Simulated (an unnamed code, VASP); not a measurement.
# Hf3Zr2C5 in two plane-wave programs

One calculation is typed for both programs; each brings its own data sets and cutoff. How far apart do they land?

Program: the unnamed code. Level of theory: plane waves, with VASP 6.6.1 beside it; single point at PBE. Results are calculated unless marked as measured.

**1. Set-up**

The cell holds 10 atoms: 3 Hf, 5 C and 2 Zr. Cell: a = 3.306 Å, b = 3.306 Å, c = 24.336 Å, α = 90.0°, β = 90.0°, γ = 90.0°. It derives from HfZrC2. The (0 0 1) slab of HfZrC2, cut from the database cell (so at first; earlier steps may have moved the atoms). Vacuum lies along c.

Coordinates:

```xyz
10
Lattice="3.3063 0.0000 0.0000 0.0000 3.3063 0.0000 0.0000 0.0000 24.3358" Properties=species:S:1:pos:R:3
Hf    0.0000    0.0000    7.5000
Hf    0.0000    0.0000   12.1699
Hf    0.0000    0.0000   16.7596
C     1.6531    1.6531    7.5000
C     0.0000    0.0000    9.8339
C     1.6531    1.6531   12.1725
C     0.0000    0.0000   14.5258
C     1.6531    1.6531   16.8579
Zr    1.6531    1.6531    9.8339
Zr    1.6531    1.6531   14.4937
```

**2. VASP: single point, PBE**

With cell and atoms fixed, the geometry can't cause a difference; cores, projectors, grids and the points listed under the comparison can.

Lines of VASP's logs that name or quote its potential files are left out.

The input, INCAR:

```
SYSTEM = Hf3Zr2C5
PREC = Normal
ENCUT = 400
EDIFF = 1E-06
NELM = 120
ISMEAR = 0
SIGMA = 0.1
LREAL = .FALSE.
ALGO = Fast
GGA = PE
NBANDS = 52
LORBIT = 11
LWAVE = .FALSE.
LCHARG = .TRUE.
IDIPOL = 3
LDIPOL = .TRUE.
DIPOL = 0.5 0.5 0.5
LVHAR = .TRUE.
LVACPOTAV = .TRUE.
LELF = .TRUE.
NEDOS = 1500
```

The input, POSCAR:

```
Hf3Zr2C5
1.0
    3.3062983200      0.0000000000      0.0000000000
    0.0000000000      3.3062983200      0.0000000000
    0.0000000000      0.0000000000     24.3357856000
Hf C Zr
3 5 2
Direct
    0.0000000000      0.0000000000      0.3081881200
    0.0000000000      0.0000000000      0.5000808853
    0.0000000000      0.0000000000      0.6886807373
    0.5000000000      0.5000000000      0.3081881200
    0.0000000000      0.0000000000      0.4040940600
    0.5000000000      0.5000000000      0.5001876514
    0.0000000000      0.0000000000      0.5968898809
    0.5000000000      0.5000000000      0.6927223415
    0.5000000000      0.5000000000      0.4040940600
    0.5000000000      0.5000000000      0.5955733216
```

The input, KPOINTS:

```
Automatic mesh
0
Gamma
6 6 1
0 0 0
```

The projector-augmented-wave data sets are Hf, C and Zr_sv (PBE family, release 64).

Launch:

```bash
mpirun -np 2 vasp_std
```

Numbers of over 12 decimals in the logs are rounded to 6 here.

What it wrote:

```text
[banner, memory and clock lines left out]
running    2 mpi-ranks, on    1 nodes
 distrk:  each k-point on    2 cores,    1 groups
 distr:  one band on    1 cores,    2 groups

 POSCAR found type information on POSCAR HfC Zr
 POSCAR found :  3 types and      10 ions
 LDA part: xc-table for (Slater+PW92), standard interpolation
 POSCAR, INCAR and KPOINTS ok, starting setup
 FFT: planning ... GRIDC
 FFT: planning ... GRID_SOFT
 FFT: planning ... GRID
 WAVECAR not read
 entering main loop
       N       E                     dE             d eps       ncg     rms          rms(c)
DAV:   1     0.292966869869E+03    0.29297E+03   -0.22224E+04  1128   0.757E+02
DAV:   2    -0.811724879977E+02   -0.37414E+03   -0.35753E+03  1332   0.227E+02
DAV:   3    -0.115883923405E+03   -0.34711E+02   -0.34101E+02  1600   0.557E+01
DAV:   4    -0.118543298978E+03   -0.26594E+01   -0.26525E+01  1776   0.140E+01
DAV:   5    -0.118686912436E+03   -0.14361E+00   -0.14360E+00  1568   0.201E+00    0.426E+01
RMM:   6    -0.100307594491E+03    0.18379E+02   -0.47904E+01  1171   0.172E+01    0.189E+01
RMM:   7    -0.100549900476E+03   -0.24231E+00   -0.53232E+00  1497   0.691E+00    0.915E+00
RMM:   8    -0.126881730292E+03   -0.26332E+02   -0.46399E+00  1595   0.468E+00    0.204E+01
RMM:   9    -0.101050410218E+03    0.25831E+02   -0.28298E+00  1457   0.384E+00    0.342E+00
RMM:  10    -0.100077197197E+03    0.97321E+00   -0.65462E-01  1597   0.197E+00    0.198E+00
RMM:  11    -0.998827693157E+02    0.19443E+00   -0.19289E-01  1760   0.996E-01    0.141E+00
RMM:  12    -0.997641449782E+02    0.11862E+00   -0.97618E-02  1730   0.687E-01    0.944E-01
RMM:  13    -0.996868701771E+02    0.77275E-01   -0.46597E-02  1682   0.572E-01    0.346E-01
RMM:  14    -0.996767083877E+02    0.10162E-01   -0.20887E-02  1765   0.341E-01    0.185E-01
RMM:  15    -0.996753873737E+02    0.13210E-02   -0.68040E-03  1864   0.183E-01    0.114E-01
RMM:  16    -0.996748137324E+02    0.57364E-03   -0.30483E-03  1776   0.124E-01    0.598E-02
RMM:  17    -0.996749395112E+02   -0.12578E-03   -0.12470E-03  1879   0.755E-02    0.421E-02
RMM:  18    -0.996750597588E+02   -0.12025E-03   -0.51175E-04  1865   0.530E-02    0.268E-02
RMM:  19    -0.996752305627E+02   -0.17080E-03   -0.30845E-04  1830   0.387E-02    0.190E-02
RMM:  20    -0.996753345222E+02   -0.10396E-03   -0.13809E-04  1793   0.249E-02    0.123E-02
WARNING in EDDRMM: call to ZHEGV failed, returncode =   6  3      7
RMM:  21    -0.996755037204E+02   -0.16920E-03   -0.81599E-05  1796   0.196E-02    0.903E-03
WARNING in EDDRMM: call to ZHEGV failed, returncode =   8  4      4
RMM:  22    -0.996756094678E+02   -0.10575E-03   -0.34140E-05  1732   0.125E-02    0.468E-03
RMM:  23    -0.996757329870E+02   -0.12352E-03   -0.20889E-05  1622   0.881E-03    0.355E-03
WARNING in EDDRMM: call to ZHEGV failed, returncode =   8  4      5
WARNING in EDDRMM: call to ZHEGV failed, returncode =   6  3      7
RMM:  24    -0.996758107560E+02   -0.77769E-04   -0.13823E-05  1562   0.676E-03    0.231E-03
RMM:  25    -0.996758323172E+02   -0.21561E-04   -0.54319E-06  1389   0.464E-03    0.173E-03
RMM:  26    -0.996758381419E+02   -0.58248E-05   -0.22937E-06  1250   0.353E-03    0.154E-03
WARNING in EDDRMM: call to ZHEGV failed, returncode =   6  3      8
RMM:  27    -0.996758408083E+02   -0.26663E-05   -0.12381E-06  1163   0.296E-03    0.113E-03
RMM:  28    -0.996758419761E+02   -0.11678E-05   -0.98510E-07  1161   0.269E-03    0.605E-04
RMM:  29    -0.996758422395E+02   -0.26343E-06   -0.71217E-07  1019   0.230E-03
|                                                                             |
|           W    W    AA    RRRRR   N    N  II  N    N   GGGG   !!!           |
|           W    W   A  A   R    R  NN   N  II  NN   N  G    G  !!!           |
|           W    W  A    A  R    R  N N  N  II  N N  N  G       !!!           |
|           W WW W  AAAAAA  RRRRR   N  N N  II  N  N N  G  GGG   !            |
|           WW  WW  A    A  R   R   N   NN  II  N   NN  G    G                |
|           W    W  A    A  R    R  N    N  II  N    N   GGGG   !!!           |
|                                                                             |
|     Did not find any points to average over, which means that no vacuum     |
|     field-free region was found. Please increase the size of  your cell     |
|     in the dimension of the dipole correction to obtain accurate            |
|     workfunction values.                                                    |
|                                                                             |

   1 F= -.99675842E+02 E0= -.99670988E+02  d E =-.970767E-02
```

From OUTCAR (step 2):

```text
ion  position               nearest neighbor table
   1  0.000  0.000  0.308-   5 2.33   4 2.34   4 2.34   4 2.34   4 2.34   9 3.30   9 3.30   9 3.30
                             9 3.30
   2  0.000  0.000  0.500-   5 2.34   6 2.34   6 2.34   6 2.34   6 2.34   7 2.36  10 3.30  10 3.30
                            10 3.30  10 3.30   9 3.30   9 3.30   9 3.30   9 3.30
   3  0.000  0.000  0.689-   7 2.23   8 2.34   8 2.34   8 2.34   8 2.34  10 3.26  10 3.26  10 3.26
                            10 3.26
   4  0.500  0.500  0.308-   9 2.33   1 2.34   1 2.34   1 2.34   1 2.34
   5  0.000  0.000  0.404-   1 2.33   2 2.34   9 2.34   9 2.34   9 2.34   9 2.34
   6  0.500  0.500  0.500-  10 2.32   2 2.34   2 2.34   2 2.34   2 2.34   9 2.34
   7  0.000  0.000  0.597-   3 2.23  10 2.34  10 2.34  10 2.34  10 2.34   2 2.36
   8  0.500  0.500  0.693-   3 2.34   3 2.34   3 2.34   3 2.34  10 2.36
   9  0.500  0.500  0.404-   4 2.33   5 2.34   5 2.34   5 2.34   5 2.34   6 2.34   1 3.30   1 3.30
                             1 3.30   1 3.30   2 3.30   2 3.30   2 3.30   2 3.30
  10  0.500  0.500  0.596-   6 2.32   7 2.34   7 2.34   7 2.34   7 2.34   8 2.36   3 3.26   3 3.26
                             3 3.26   3 3.26   2 3.30   2 3.30   2 3.30   2 3.30

  LATTYP: Found a simple tetragonal cell.
 ALAT       =     3.3062983200
 C/A-ratio  =     7.3604324972

 Subroutine GETGRP returns: Found  8 space group operations
 (whereof  8 operations were pure point group operations)

The static configuration has the point symmetry C_4v.

 Found     10 irreducible k-points:

   k-points           NKPTS =     10   k-points in BZ     NKDIM =     10   number of bands    NBANDS=     52

   dimension x,y,z NGX =    16 NGY =   16 NGZ =  120
   dimension x,y,z NGXF=    32 NGYF=   32 NGZF=  240

   ENCUT  =  400.0 eV  29.40 Ry    5.42 a.u.   5.39  5.39 39.69*2*pi/ulx,y,z

   NELECT =      56.0000    total number of electrons

 k-points in reciprocal lattice and weights: Automatic mesh
   0.00000000  0.00000000  0.00000000       0.028
   0.16666667  0.00000000  0.00000000       0.111
   0.33333333  0.00000000  0.00000000       0.111
   0.50000000  0.00000000  0.00000000       0.056
   0.16666667  0.16666667  0.00000000       0.111
   0.33333333  0.16666667  0.00000000       0.222
   0.50000000  0.16666667  0.00000000       0.111
   0.33333333  0.33333333  0.00000000       0.111
   0.50000000  0.33333333  0.00000000       0.111
   0.50000000  0.50000000  0.00000000       0.028

 dipolmoment           0.000000      0.000000      0.023902 electrons x Angstroem

 average (electrostatic) potential at core
       1 -39.2210       2 -38.7759       3 -38.8679       4 -51.8711       5 -52.0364
       6 -51.9691       7 -51.9500       8 -51.7161       9 -81.2558      10 -81.1976

 E-fermi :   1.5027

 k-point     1 :       0.0000    0.0000    0.0000
  band No.  band energies     occupation
    ...
     21       1.3510      1.96804
     22       1.3541      1.96442
     23       1.3541      1.96442
     24       1.3886      1.89323
     25       1.3886      1.89323
     26       1.6136      0.11670
     27       1.6136      0.11670
     28       2.0588      0.00000
     29       2.0588      0.00000
     30       2.0979      0.00000
    ...

 k-point     2 :       0.1667    0.0000    0.0000
  band No.  band energies     occupation
    ...
     24       0.6110      2.00000
     25       0.6397      2.00000
     26       0.7175      2.00000
     27       1.0771      2.00000
     28       1.3211      1.98977
     29       2.3491      0.00000
     30       2.5484      0.00000
     31       3.0523      0.00000
     32       3.1832      0.00000
     33       3.5746      0.00000
    ...

 k-point     3 :       0.3333    0.0000    0.0000
  band No.  band energies     occupation
    ...
     24      -0.6604      2.00000
     25      -0.2655      2.00000
     26      -0.1979      2.00000
     27       0.0122      2.00000
     28       0.0151      2.00000
     29       3.5731      0.00000
     30       3.9323      0.00000
     31       4.2275      0.00000
     32       4.3853      0.00000
     33       4.5473      0.00000
    ...

  Total       -5.8442987     -5.8442987     -2.6486243      0.0000000      0.0000000      0.0000000
  in kB      -35.1976398    -35.1976398    -15.9514991      0.0000000      0.0000000      0.0000000
  external PRESSURE =     -28.7822595 kB  Pullay stress =       0.0000000 kB

  energy-cutoff  :      400.00
  volume of cell :      266.03
      direct lattice vectors                 reciprocal lattice vectors
     3.306298320  0.000000000  0.000000000     0.302453047  0.000000000  0.000000000
     0.000000000  3.306298320  0.000000000     0.000000000  0.302453047  0.000000000
     0.000000000  0.000000000 24.335785600     0.000000000  0.000000000  0.041091749

 POSITION                                       TOTAL-FORCE (eV/Angst)
 -----------------------------------------------------------------------------------
      0.00000      0.00000      7.50000         0.000000      0.000000      1.387642
      0.00000      0.00000     12.16986         0.000000      0.000000     -0.024746
      0.00000      0.00000     16.75959         0.000000      0.000000     -0.012433
      1.65315      1.65315      7.50000         0.000000      0.000000     -0.739520
      0.00000      0.00000      9.83395        -0.000000      0.000000     -0.668800
      1.65315      1.65315     12.17246         0.000000     -0.000000     -0.025631
      0.00000      0.00000     14.52578         0.000000      0.000000     -0.011629
      1.65315      1.65315     16.85794         0.000000      0.000000     -0.010079
      1.65315      1.65315      9.83395         0.000000     -0.000000      0.111777
      1.65315      1.65315     14.49374         0.000000      0.000000     -0.006581
 -----------------------------------------------------------------------------------
    total drift:                                0.000000      0.000000      0.001894

  FREE ENERGIE OF THE ION-ELECTRON SYSTEM (eV)
  ---------------------------------------------------
  free  energy   TOTEN  =       -99.6758422395 eV

  energy  without entropy=      -99.6661345692  energy(sigma->0) =      -99.67098840

 vacuum level on the upper side and lower side of the slab         5.747         5.351

 total charge
# of ion       s       p       d       tot
------------------------------------------
    1        0.477   0.627   2.097   3.201
    2        0.488   0.737   2.235   3.459
    3        0.488   0.650   2.159   3.296
    4        0.882   1.447   0.000   2.328
    5        0.882   1.498   0.000   2.380
    6        0.879   1.504   0.000   2.382
    7        0.883   1.513   0.000   2.396
    8        0.883   1.439   0.000   2.322
    9        2.178   6.048   1.629   9.855
   10        2.179   6.049   1.636   9.864
--------------------------------------------------
tot         10.218  21.511   9.755  41.484

[... 3 further parts left out ...]
```

The data set Hf keeps the semicore shell frozen, which is cheaper and a little less accurate.

(Continued in part 2 of 2.)

[Lines on the potential files, build, host, timing and source positions are cut from VASP's logs without a mark.]

[Logs are printed without paths, hosts, clocks, repeated set-up lines and the standing remarks that a program may print on its own settings, such as how far it seeks lower states.]

[Hosts, paths, dates, database ids (printed as entryN), source tags and the programs' standing remarks are cut or masked in the printed files.]
